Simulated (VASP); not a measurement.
# YCo3B2 (P6/mmm) in VASP: single point with r2SCAN

Aim: the single point of YCo3B2 with r2SCAN.

Program: VASP 6.6.1. These are calculated values, not measurements. Logs are shortened: lines on timing, memory, paths and dates and some standing lists are left out, and cuts for length are marked.

### 1 The cell of the first run

Symmetry: P6/mmm, No. 191, hexagonal system. Conventional cell: a = 5.033 Å, b = 5.033 Å, c = 3.038 Å, α = 90.00°, β = 90.00°, γ = 120.00°. Within 3.1 Å of B (site symmetry -6m2) lie 6 Co at 2.10 Å and 5 B at 2.91 to 3.04 Å and 3 Y at 2.91 Å. Within 3.8 Å of Y (site symmetry 6/mmm) lie 6 B at 2.91 Å and 12 Co at 2.94 Å and 2 Y at 3.04 Å. Within 2.8 Å of Co (site symmetry mmm) lie 4 B at 2.10 Å and 4 Co at 2.52 Å.

### 2 Single point, r2SCAN, collinear spin

POSCAR

```
YCo3B2
1.0
    5.0330017900      0.0000000000      0.0000000000
   -2.5165009000      4.3587074100      0.0000000000
    0.0000000000      0.0000000000      3.0380000000
B Y Co
2 1 3
Direct
    0.3333333300      0.6666666700      0.0000000000
    0.6666666700      0.3333333300      0.0000000000
    0.0000000000      0.0000000000      0.0000000000
    0.5000000000      0.0000000000      0.5000000000
    0.5000000000      0.5000000000      0.5000000000
    0.0000000000      0.5000000000      0.5000000000
```

INCAR.step1

```
SYSTEM = YCo3B2
  PREC = Accurate
  ENCUT = 520
  ISMEAR = -1
  SIGMA = 0.05
  LREAL = .FALSE.
  LASPH = .TRUE.
  NELM = 150
  ISPIN = 2
  MAGMOM = 0 0 0 0 0 3
  LMAXMIX = 4
  NBANDS = 35
  GGA = PE
  ALGO = Normal
  EDIFF = 1E-4
  LWAVE = .TRUE.
  LCHARG = .FALSE.
```

INCAR.step2

```
SYSTEM = YCo3B2
  PREC = Accurate
  ENCUT = 520
  EDIFF = 1E-7
  ISMEAR = -1
  SIGMA = 0.05
  LREAL = .FALSE.
  LASPH = .TRUE.
  NELM = 150
  ALGO = Normal
  ISIF = 2
  LWAVE = .FALSE.
  LCHARG = .FALSE.
  ISPIN = 2
  MAGMOM = 0 0 0 0 0 3
  LORBIT = 11
  LMAXMIX = 4
  METAGGA = R2SCAN
  LMIXTAU = .TRUE.
  NBANDS = 35
  ISTART = 1
```

KPOINTS

```
regular mesh
0
G
  5 5 6
  0 0 0
```

Potentials or basis: VASP PAW PBE potentials, release 64 (B, Y_sv, Co).

Launch:

```
$ cat potpaw_PBE.64/B/POTCAR potpaw_PBE.64/Y_sv/POTCAR potpaw_PBE.64/Co/POTCAR > POTCAR
$ cp INCAR.step1 INCAR
$ mpirun -np 1 vasp_std > vasp.out
$ cp INCAR.step2 INCAR
$ mpirun -np 1 vasp_std > vasp.out
```

OUTCAR:

```text
SYSTEM = YCo3B2
   PREC = Accurate
   ENCUT = 520
   EDIFF = 1E-7
   ISMEAR = -1
   LREAL = .FALSE.
   LASPH = .TRUE.
   NELM = 150
   ISIF = 2
   ISPIN = 2
   LORBIT = 11
   METAGGA = R2SCAN
   ISTART = 1

 ion  position               nearest neighbor table
   1  0.333  0.667  0.000-   6 2.10   6 2.10   4 2.10   4 2.10   5 2.10   5 2.10   3 2.91   3 2.91
                             3 2.91
   2  0.667  0.333  0.000-   6 2.10   6 2.10   4 2.10   4 2.10   5 2.10   5 2.10   3 2.91   3 2.91
                             3 2.91
   3  0.000  0.000  0.000-   1 2.91   2 2.91   2 2.91   1 2.91   2 2.91   1 2.91   5 2.94   5 2.94
                             5 2.94   5 2.94   4 2.94   4 2.94   4 2.94   4 2.94   6 2.94   6 2.94
   4  0.500  0.000  0.500-   1 2.10   2 2.10   1 2.10   2 2.10   6 2.52   6 2.52   5 2.52   5 2.52
                             3 2.94   3 2.94   3 2.94   3 2.94
   5  0.500  0.500  0.500-   1 2.10   2 2.10   1 2.10   2 2.10   6 2.52   6 2.52   4 2.52   4 2.52
                             3 2.94   3 2.94   3 2.94   3 2.94
   6  0.000  0.500  0.500-   1 2.10   2 2.10   1 2.10   2 2.10   4 2.52   4 2.52   5 2.52   5 2.52
                             3 2.94   3 2.94   3 2.94   3 2.94

  LATTYP: Found a hexagonal cell.
 ALAT       =     5.0330017900
 C/A-ratio  =     0.6036159188

  Lattice vectors:

 A1 = (   5.0330017900,   0.0000000000,   0.0000000000)
 A2 = (  -2.5165009000,   4.3587074100,   0.0000000000)
 A3 = (   0.0000000000,   0.0000000000,   3.0380000000)

Analysis of symmetry for initial positions (statically):
=====================================================================
 Subroutine PRICEL returns:
 Original cell was already a primitive cell.

 Routine SETGRP: Setting up the symmetry group for a
 hexagonal supercell.

 Subroutine GETGRP returns: Found 24 space group operations
 (whereof 24 operations were pure point group operations)
 out of a pool of 24 trial point group operations.

The static configuration has the point symmetry D_6h.

Analysis of symmetry for dynamics (positions and initial velocities):
=====================================================================
 Subroutine PRICEL returns:
 Original cell was already a primitive cell.

 Routine SETGRP: Setting up the symmetry group for a
 hexagonal supercell.

 Subroutine GETGRP returns: Found 24 space group operations
 (whereof 24 operations were pure point group operations)
 out of a pool of 24 trial point group operations.

The dynamic configuration has the point symmetry D_6h.

Analysis of structural, dynamic, and magnetic symmetry:
=====================================================================
 Subroutine PRICEL returns:
 Original cell was already a primitive cell.

 Routine SETGRP: Setting up the symmetry group for a
[... 158 lines left out ...]
  free energy    TOTEN  =       -77.02116489 eV

  energy without entropy =      -76.99649310  energy(sigma->0) =      -77.00882899

 E-fermi :   7.8084     XC(G=0): -13.5643

 val. band max:        7.7826933707   @ k =   0.4000   0.0000   0.5000
 cond. band min:       7.8876988303   @ k =   0.2000   0.2000   0.3333
 fundamental gap:      0.1050054595
 Fermi energy:         7.8083549483

 spin component 1

 k-point     1 :       0.0000    0.0000    0.0000
  band No.  band energies     occupation
      1     -35.3396      1.00000
      2     -14.7332      1.00000
      3     -14.7332      1.00000
      4     -14.2382      1.00000
      5      -3.3942      1.00000
      6       1.5317      1.00000
[... 877 lines left out ...]
     33      16.0902      0.00000
     34      17.2649      0.00000

 [... further k-points ...]

 spin component 2

 k-point     1 :       0.0000    0.0000    0.0000
  band No.  band energies     occupation
      1     -35.3396      1.00000
      2     -14.7332      1.00000
      3     -14.7332      1.00000
      4     -14.2382      1.00000
      5      -3.3942      1.00000
      6       1.5317      1.00000
[... 877 lines left out ...]
     33      16.0902      0.00000
     34      17.2649      0.00000

 [... further k-points ...]

 [bands above 34 left out]

------------------------ aborting loop because EDIFF is reached ----------------------------------------

  FORCE on cell =-STRESS in cart. coord.  units (eV):
  Direction    XX          YY          ZZ          XY          YZ          ZX
  --------------------------------------------------------------------------------------
  -------------------------------------------------------------------------------------
  Total       -3.0753816     -3.0753572     -4.0433604     -0.0000212      0.0000000      0.0000000
  in kB      -73.9327782    -73.9321901    -97.2031789     -0.0005092      0.0000000      0.0000000
  external PRESSURE =     -81.6893824 kB  Pullay stress =       0.0000000 kB

 VOLUME and BASIS-vectors are now :
 -----------------------------------------------------------------------------
  energy-cutoff  :      520.00
  volume of cell :       66.65
      direct lattice vectors                 reciprocal lattice vectors
     5.033001790  0.000000000  0.000000000     0.198688584  0.114712908  0.000000000
    -2.516500900  4.358707410  0.000000000     0.000000000  0.229425815  0.000000000
     0.000000000  0.000000000  3.038000000     0.000000000  0.000000000  0.329163924

 POSITION                                       TOTAL-FORCE (eV/Angst)
 -----------------------------------------------------------------------------------
     -0.00000      2.90580      0.00000         0.000048      0.000028      0.000000
      2.51650      1.45290      0.00000        -0.000048     -0.000028      0.000000
      0.00000      0.00000      0.00000        -0.000000      0.000000      0.000000
      2.51650      0.00000      1.51900         0.000000      0.000000      0.000000
      1.25825      2.17935      1.51900         0.000000      0.000000      0.000000
     -1.25825      2.17935      1.51900         0.000000      0.000000      0.000000
 -----------------------------------------------------------------------------------
    total drift:                               -0.000000      0.000000     -0.000000

  FREE ENERGIE OF THE ION-ELECTRON SYSTEM (eV)
  ---------------------------------------------------
  free  energy   TOTEN  =       -77.0211648891 eV

  energy  without entropy=      -76.9964930983  energy(sigma->0) =      -77.00882899

 total charge

# of ion       s       p       d       f       tot
--------------------------------------------------
    1        0.720   1.050   0.000   0.000   1.770
    2        0.720   1.050   0.000   0.000   1.770
    3        2.225   6.476   1.092   0.070   9.862
    4        0.508   0.631   7.425   0.000   8.564
    5        0.508   0.631   7.425   0.000   8.564
    6        0.508   0.631   7.425   0.000   8.564
--------------------------------------------------
tot          5.190  10.468  23.366   0.070  39.094

 magnetization (x)

# of ion       s       p       d       f       tot
--------------------------------------------------
    1        0.000   0.000   0.000   0.000   0.000
    2        0.000   0.000   0.000   0.000   0.000
    3        0.000   0.000   0.000   0.000   0.000
    4        0.000  -0.000   0.001   0.000   0.001
    5        0.000  -0.000   0.001   0.000   0.001
    6       -0.000   0.000  -0.001   0.000  -0.001
--------------------------------------------------
tot         -0.000   0.000  -0.000   0.000  -0.000
```

OUTCAR.step1:

```text
SYSTEM = YCo3B2
   PREC = Accurate
   ENCUT = 520
   ISMEAR = -1
   LREAL = .FALSE.
   LASPH = .TRUE.
[... 2044 lines left out ...]
      2.51650      0.00000      1.51900         0.000000      0.000000     -0.000000
      1.25825      2.17935      1.51900         0.000000      0.000000     -0.000000
     -1.25825      2.17935      1.51900         0.000000      0.000000     -0.000000
 -----------------------------------------------------------------------------------
    total drift:                               -0.000000      0.000000     -0.000000

  FREE ENERGIE OF THE ION-ELECTRON SYSTEM (eV)
  ---------------------------------------------------
  free  energy   TOTEN  =       -43.9354098138 eV

  energy  without entropy=      -43.9150427055  energy(sigma->0) =      -43.92522626
```

OSZICAR.step1:

```text
N       E                     dE             d eps       ncg     rms          rms(c)
DAV:   1     0.317754647304E+03    0.31775E+03   -0.19327E+04  5040   0.147E+03
DAV:   2    -0.243091246512E+02   -0.34206E+03   -0.32123E+03  5064   0.349E+02
DAV:   3    -0.509730432996E+02   -0.26664E+02   -0.24914E+02  5926   0.107E+02
DAV:   4    -0.522486234366E+02   -0.12756E+01   -0.12621E+01  7466   0.198E+01
DAV:   5    -0.522748834865E+02   -0.26260E-01   -0.26222E-01  6419   0.269E+00    0.547E+01
DAV:   6    -0.674828000659E+02   -0.15208E+02   -0.12029E+02  5945   0.149E+02    0.468E+01
DAV:   7    -0.439318069366E+02    0.23551E+02   -0.79052E+01  5924   0.112E+02    0.205E+01
DAV:   8    -0.455481164511E+02   -0.16163E+01   -0.98298E+00  7594   0.339E+01    0.246E+01
DAV:   9    -0.444228695146E+02    0.11252E+01   -0.10257E+01  6785   0.353E+01    0.183E+01
DAV:  10    -0.439742751239E+02    0.44859E+00   -0.69686E-01  6902   0.110E+01    0.748E+00
DAV:  11    -0.439479399374E+02    0.26335E-01   -0.15630E-01  6815   0.403E+00    0.287E+00
DAV:  12    -0.439394560975E+02    0.84838E-02   -0.23820E-02  7728   0.172E+00    0.145E+00
DAV:  13    -0.439359467432E+02    0.35094E-02   -0.83675E-03  7935   0.115E+00    0.853E-01
DAV:  14    -0.439357391190E+02    0.20762E-03   -0.14848E-03  6056   0.303E-01    0.514E-01
DAV:  15    -0.439353955172E+02    0.34360E-03   -0.60083E-04  5725   0.323E-01    0.130E-01
DAV:  16    -0.439354098138E+02   -0.14297E-04   -0.20826E-04  3584   0.107E-01
   1 F= -.43935410E+02 E0= -.43925226E+02  d E =-.203671E-01  mag=     0.0000
```

Run time: 16 min. Hardware: 1 thread of Intel Xeon 8259CL, shared host; peak memory 0.34 GiB.

Results:

```
Free energy                                           : -77.0212 eV
Pressure                                              : -8.2 GPa
Band gap on the k mesh                                : zero (filled and empty bands overlap)
Net moment                                            : 0.00 μB per cell
Valence electrons inside the program's atomic spheres : B 1.77; Y 9.86; Co 8.56
```

Stress tensor (GPa, compression positive):
```
-7.39  0.00  0.00
 0.00 -7.39  0.00
 0.00  0.00 -9.72
```

Levels at points of the mesh, in eV from the Fermi level:
Spin up:
```csv
k point,band 18,band 19,band 20,band 21,band 22,band 23,band 24,band 25,band 26,band 27
"(0.00, 0.00, 0.00)",-0.56,-0.56,-0.49,-0.49,-0.38,0.72,1.57,1.64,1.79,1.79
"(0.00, 0.00, 0.50)",-0.76,-0.58,-0.58,-0.52,-0.52,-0.51,-0.06,-0.06,0.73,4.05
```
Spin down:
| k point | band 20 | band 21 | band 22 | band 23 | band 24 | band 25 |
| --- | --- | --- | --- | --- | --- | --- |
| (0.00, 0.00, 0.00) | -0.49 | -0.49 | -0.38 | 0.72 | 1.57 | 1.64 |
| (0.00, 0.00, 0.50) | -0.58 | -0.52 | -0.52 | -0.51 | -0.06 | -0.06 |

Caveat: the cell stands under tension; the moments typed at the start vanished in this run; the PAW data sets were made with another functional, which shifts forces and pressure a little.

The gap in the log of VASP goes by the Fermi energy; the results here count the filled bands.